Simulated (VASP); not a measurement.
# Lattice of Nb across functionals and dispersion corrections, part 2 of 2

How close do the usual functionals, with and without dispersion, come to the cell of Nb? The start is a cell from a database of measured crystal structures.

VASP 6.6.1, plane waves and PAW; the level of theory is named at each step.

Still holding for the runs below: This run has no spin polarisation. Its electron count is odd, so without a moment it is a metal by construction. The k-mesh is coarse for a metal.

So far, final volume (Å³): step 2 (relaxation, level PBE) 18.1; step 3 (relaxation, level LDA) 17.2.

**4. Relaxation with r2SCAN**

This step: r2SCAN; plane waves and PAW (Nb_sv) (VASP 6.6.1).

r2SCAN adds the kinetic-energy density, costs more than a GGA and is run with LASPH.

INCAR

```
SYSTEM = Nb
PREC = Accurate
ENCUT = 520
EDIFF = 1E-06
NELM = 100
ISMEAR = -1
SIGMA = 0.05
LREAL = .FALSE.
ALGO = Normal
METAGGA = R2SCAN
LASPH = .TRUE.
NBANDS = 12
LORBIT = 11
LWAVE = .FALSE.
LCHARG = .FALSE.
KPAR = 2
IBRION = 2
NSW = 60
ISIF = 3
EDIFFG = -0.01
```

POSCAR

```
Nb
1.0
   -1.6506050000      1.6506050000      1.6506050000
    1.6506050000     -1.6506050000      1.6506050000
    1.6506050000      1.6506050000     -1.6506050000
Nb
1
Direct
    0.0000000000      0.0000000000      0.0000000000
```

KPOINTS

```
Automatic mesh
0
Gamma
8 8 8
0 0 0
```

PAW data sets: Nb_sv (PBE family, release 64).

Command:

```sh
> mpirun -np 2 vasp_std
```

Output:

```text
[banner, memory and clock lines left out]
running    2 mpi-ranks, on    1 nodes
[...]
[... a notice as in an earlier step ...]

 LDA part: xc-table for (None), standard interpolation
 POSCAR, INCAR and KPOINTS ok, starting setup
[...]
entering main loop
       N       E                     dE             d eps       ncg     rms          rms(c)
DAV:   1     0.988648747701E+02    0.98865E+02   -0.75551E+03   696   0.111E+03
DAV:   2    -0.263194953871E+02   -0.12518E+03   -0.12045E+03   772   0.400E+02
DAV:   3    -0.312995523331E+02   -0.49801E+01   -0.48326E+01  1020   0.698E+01
DAV:   4    -0.316220756566E+02   -0.32252E+00   -0.31992E+00  1052   0.155E+01
[...]
DAV:  11    -0.248780118345E+02   -0.47052E-05   -0.36853E-05   928   0.601E-02    0.278E-02
DAV:  12    -0.248780110725E+02    0.76195E-06   -0.12060E-05  1136   0.413E-02    0.477E-03
DAV:  13    -0.248780110164E+02    0.56099E-07   -0.18023E-07   460   0.585E-03
   1 F= -.24878011E+02 E0= -.24873129E+02  d E =-.248780E+02
[...]
DAV:   7    -0.248778090098E+02    0.23623E-05   -0.22963E-06   680   0.202E-02    0.172E-03
DAV:   8    -0.248778100599E+02   -0.10501E-05   -0.34406E-07   432   0.665E-03    0.201E-03
DAV:   9    -0.248778100748E+02   -0.14972E-07   -0.16188E-07   372   0.463E-03
   2 F= -.24877810E+02 E0= -.24872952E+02  d E =0.200942E-03
 trial-energy change:    0.000201  1 .order    0.000191   -0.000364    0.000745
 step:   0.3161(harm=  0.3283)  dis= 0.00000  next Energy=   -24.878068 (dE=-0.572E-04)
[...]
N       E                     dE             d eps       ncg     rms          rms(c)
DAV:   1    -0.248809718753E+02   -0.31618E-02   -0.92508E-02   844   0.452E+00    0.434E-01
DAV:   2    -0.248783591015E+02    0.26128E-02   -0.66616E-03   960   0.112E+00    0.146E-01
DAV:   3    -0.248779395297E+02    0.41957E-03   -0.27893E-03  1224   0.558E-01    0.836E-02
DAV:   4    -0.248779966288E+02   -0.57099E-04   -0.56238E-05   900   0.851E-02    0.405E-02
DAV:   5    -0.248780656221E+02   -0.68993E-04   -0.13051E-04  1068   0.748E-02    0.136E-02
DAV:   6    -0.248780664067E+02   -0.78463E-06   -0.91816E-06   872   0.342E-02
   3 F= -.24878066E+02 E0= -.24873191E+02  d E =-.553903E-04
[...]
reached required accuracy - stopping structural energy minimisation
```

Elapsed: 16 s, on 2 MPI ranks of Intel Xeon 6975P-C (Granite Rapids), shared host; peak memory 0.26 GiB; 31 s of CPU time.

OUTCAR, selected parts (step 4):

```text
  Total        0.0065024      0.0065024      0.0065024      0.0000000      0.0000000     -0.0000000
  in kB        0.5778268      0.5778268      0.5778268      0.0000000      0.0000000     -0.0000000
  external PRESSURE =       0.5778268 kB  Pullay stress =       0.0000000 kB

 POSITION                                       TOTAL-FORCE (eV/Angst)
 -----------------------------------------------------------------------------------
      0.00000     -0.00000      0.00000         0.000000      0.000000     -0.000000
 -----------------------------------------------------------------------------------
    total drift:                                0.000000      0.000000      0.000000

  FREE ENERGIE OF THE ION-ELECTRON SYSTEM (eV)
  ---------------------------------------------------
  free  energy   TOTEN  =       -24.8780664067 eV

  energy  without entropy=      -24.8683161191  energy(sigma->0) =      -24.87319126

[... 2 parts as in an earlier step ...]

[... 2 further parts left out ...]
[key lines of the parts left out:]
E-fermi :  10.9915
```

The PAW data sets were made with PBE, which is usual practice but a small mismatch for other functionals.

Little changed from the start: no atom moved by 0.005 Å and no cell edge by 0.1 %.

It ends at 18.03 Å³/atom, +0.2 % from the start, with 0.06 GPa left. The conventional cell has a = 3.304 Å.

**5. Relaxation with PBE + D3(BJ)**

This step: PBE with D3(BJ); plane waves and PAW (Nb_sv) (VASP 6.6.1).

A dispersion term adds the long-range attraction that semilocal functionals lack. D3 with Becke-Johnson damping keeps a finite attraction at short range.

INCAR: that of step 4 with these lines changed.

```diff
@@ -9,5 +9,6 @@
 ALGO = Normal
-METAGGA = R2SCAN
+GGA = PE
+IVDW = 12
+NBANDS = 12
 LASPH = .TRUE.
-NBANDS = 12
 LORBIT = 11
```

POSCAR is that of step 4.

KPOINTS is that of step 4.

Command:

```sh
> mpirun -np 2 vasp_std
```

Output:

```text
[... set-up lines as in an earlier step ...]
 entering main loop
       N       E                     dE             d eps       ncg     rms          rms(c)
[... 12 cycles as in an earlier step ...]
   1 F= -.10983915E+02 E0= -.10978282E+02  d E =-.109839E+02
[...]
2 F= -.10956903E+02 E0= -.10950923E+02  d E =0.270122E-01
[...]
3 F= -.10992831E+02 E0= -.10987175E+02  d E =-.891566E-02
[...]
4 F= -.10992836E+02 E0= -.10987179E+02  d E =-.892105E-02
[...]
reached required accuracy - stopping structural energy minimisation
```

The job ended after 6.4 s (2 MPI ranks; peak memory 0.29 GiB; 12 s of CPU time).

From OUTCAR (step 5):

```text
 Edisp (eV)   -0.75934

 Edisp (eV)   -0.75990

  Total      -0.00156    -0.00156    -0.00156     0.00000    -0.00000     0.00000
  in kB      -0.14304    -0.14304    -0.14304     0.00000    -0.00000     0.00000
  external pressure =       -0.14 kB  Pullay stress =        0.00 kB

 POSITION                                       TOTAL-FORCE (eV/Angst)
 -----------------------------------------------------------------------------------
      1.63440      1.63440      1.63440         0.000000      0.000000      0.000000
 -----------------------------------------------------------------------------------
    total drift:                               -0.000000     -0.000000      0.000000

  FREE ENERGIE OF THE ION-ELECTRON SYSTEM (eV)
  ---------------------------------------------------
  free  energy   TOTEN  =       -10.9928360803 eV

  energy  without entropy=      -10.9815222445  energy(sigma->0) =      -10.98717916

[... 2 parts as in an earlier step ...]

[... 2 further parts left out ...]
[key lines of the parts left out:]
E-fermi :  11.4805
```

Dispersion corrections of this kind ignore metallic screening and tend to overbind metals.

The steps of the relaxation:

| step | energy less that of the first step (eV) | largest force (eV/Å) | pressure (GPa) | volume (Å³) |
| --- | --- | --- | --- | --- |
| 1 | 0.0000 | 0.0000 | -5.31 | 17.99 |
| 2 | 0.0270 | 0.0000 | 12.18 | 16.48 |
| 3 | -0.0089 | 0.0000 | -0.14 | 17.48 |
| 4 | -0.0089 | 0.0000 | -0.01 | 17.46 |

| conventional cell, symmetrised | before | after | change |
| --- | --- | --- | --- |
| a (Å) | 3.301 | 3.269 | -1.0 % |
| b (Å) | 3.301 | 3.269 | -1.0 % |
| c (Å) | 3.301 | 3.269 | -1.0 % |
| volume (Å³/atom) | 17.99 | 17.46 | -2.9 % |

The relaxed structure:

```xyz
1
Lattice="-1.6344 1.6344 1.6344 1.6344 -1.6344 1.6344 1.6344 1.6344 -1.6344" Properties=species:S:1:pos:R:3 pbc="T T T"
Nb    0.0000    0.0000    0.0000
```

It ends at 17.46 Å³/atom, -2.9 % from the start, with -0.01 GPa left. The conventional cell has a = 3.269 Å. Against plain PBE, the dispersion term moves a by -1.3 %.

**6. The cells as a table**

This step: relaxed cells at several levels; plane waves and PAW (VASP 6.6.1).

No new run; the numbers come from the runs before.

Lengths are those of the conventional cell; cost is the wall time of each run, as given at its step, times its ranks, without the set-up around it. Results by level, by row:

| level | volume (Å³/atom) | change from the start (%) | a (Å) | cost (core minutes) |
| --- | --- | --- | --- | --- |
| PBE | 18.15 | 0.9 | 3.311 | 0.167 |
| LDA | 17.23 | -4.2 | 3.254 | 0.16 |
| r2SCAN | 18.03 | 0.2 | 3.304 | 0.533 |
| PBE + D3(BJ) | 17.46 | -2.9 | 3.269 | 0.213 |

**7. What came out**

* volume, PBE: 18.15 Å³/atom
* volume, LDA: 17.23 Å³/atom
* volume, r2SCAN: 18.03 Å³/atom
* volume, PBE + D3(BJ): 17.46 Å³/atom

For Nb the levels give volumes between 17.23 Å³/atom (LDA) and 18.15 Å³/atom (PBE), a spread of 5.3 %, while the cost of the finished runs spans a factor of 3.3. Within 1 % of experiment on every length: PBE and r2SCAN. The nearest, r2SCAN, took 3.2 times the core time of PBE and lowers the largest miss from 0.15 to 0.06 %. Thermal and zero-point expansion, often some tenths of a per cent in length, bear on this order: with the measured lengths lowered by an assumed 0.4 % the nearest is still r2SCAN. The costs hold the number of ionic steps as well as the price of the functional. Adding D3(BJ) to PBE changes the volume by -3.8 % (a by -1.3 %). Pairwise corrections of the D and TS kind ignore the screening in a metal, so they may overbind here. Within 0.02 Å all end in space group Im-3m; the runs can't lower the symmetry of the start. The k-sampling is coarse for a metal, so the Fermi level, pressures and the shape of the cell carry errors. Each is a single relaxation on the plane waves of the start cell, so larger changes of volume carry a basis-set error that was not tested here.

Comparison with the measured values:

| quantity | measured | PBE | LDA | r2SCAN | PBE + D3(BJ) |
| --- | --- | --- | --- | --- | --- |
| lattice constant a (Å) | 3.3058 | 3.311 (+0.2 %) | 3.254 (-1.6 %) | 3.304 (-0.1 %) | 3.269 (-1.1 %) |

Measured values from pmc:8509643 (2021).

**Verdict.** For the lattice constant a, of the levels listed nearest comes r2SCAN (-0.1 %, good agreement) and farthest LDA (-1.6 %, a clear miss). The grades are ours: good and fair within 0.7 and 1.5 % for the lattice constant a. Zero-point motion and thermal expansion are not in the computed lattice constants.

[Lines on the potential files, build, host, timing and source positions are cut from VASP's logs without a mark.]

[Logs are printed without paths, hosts, clocks, repeated set-up lines and the standing remarks that a program may print on its own settings, such as how far it seeks lower states.]

[Hosts, paths, dates, database ids (printed as entryN), source tags and the programs' standing remarks are cut or masked in the printed files.]

[A measured line is paired with the nearest computed mode of its activity, which favours agreement.]

[In band tables of VASP the shares of atoms and orbitals are scaled to a sum of 1 inside the atoms' spheres.]
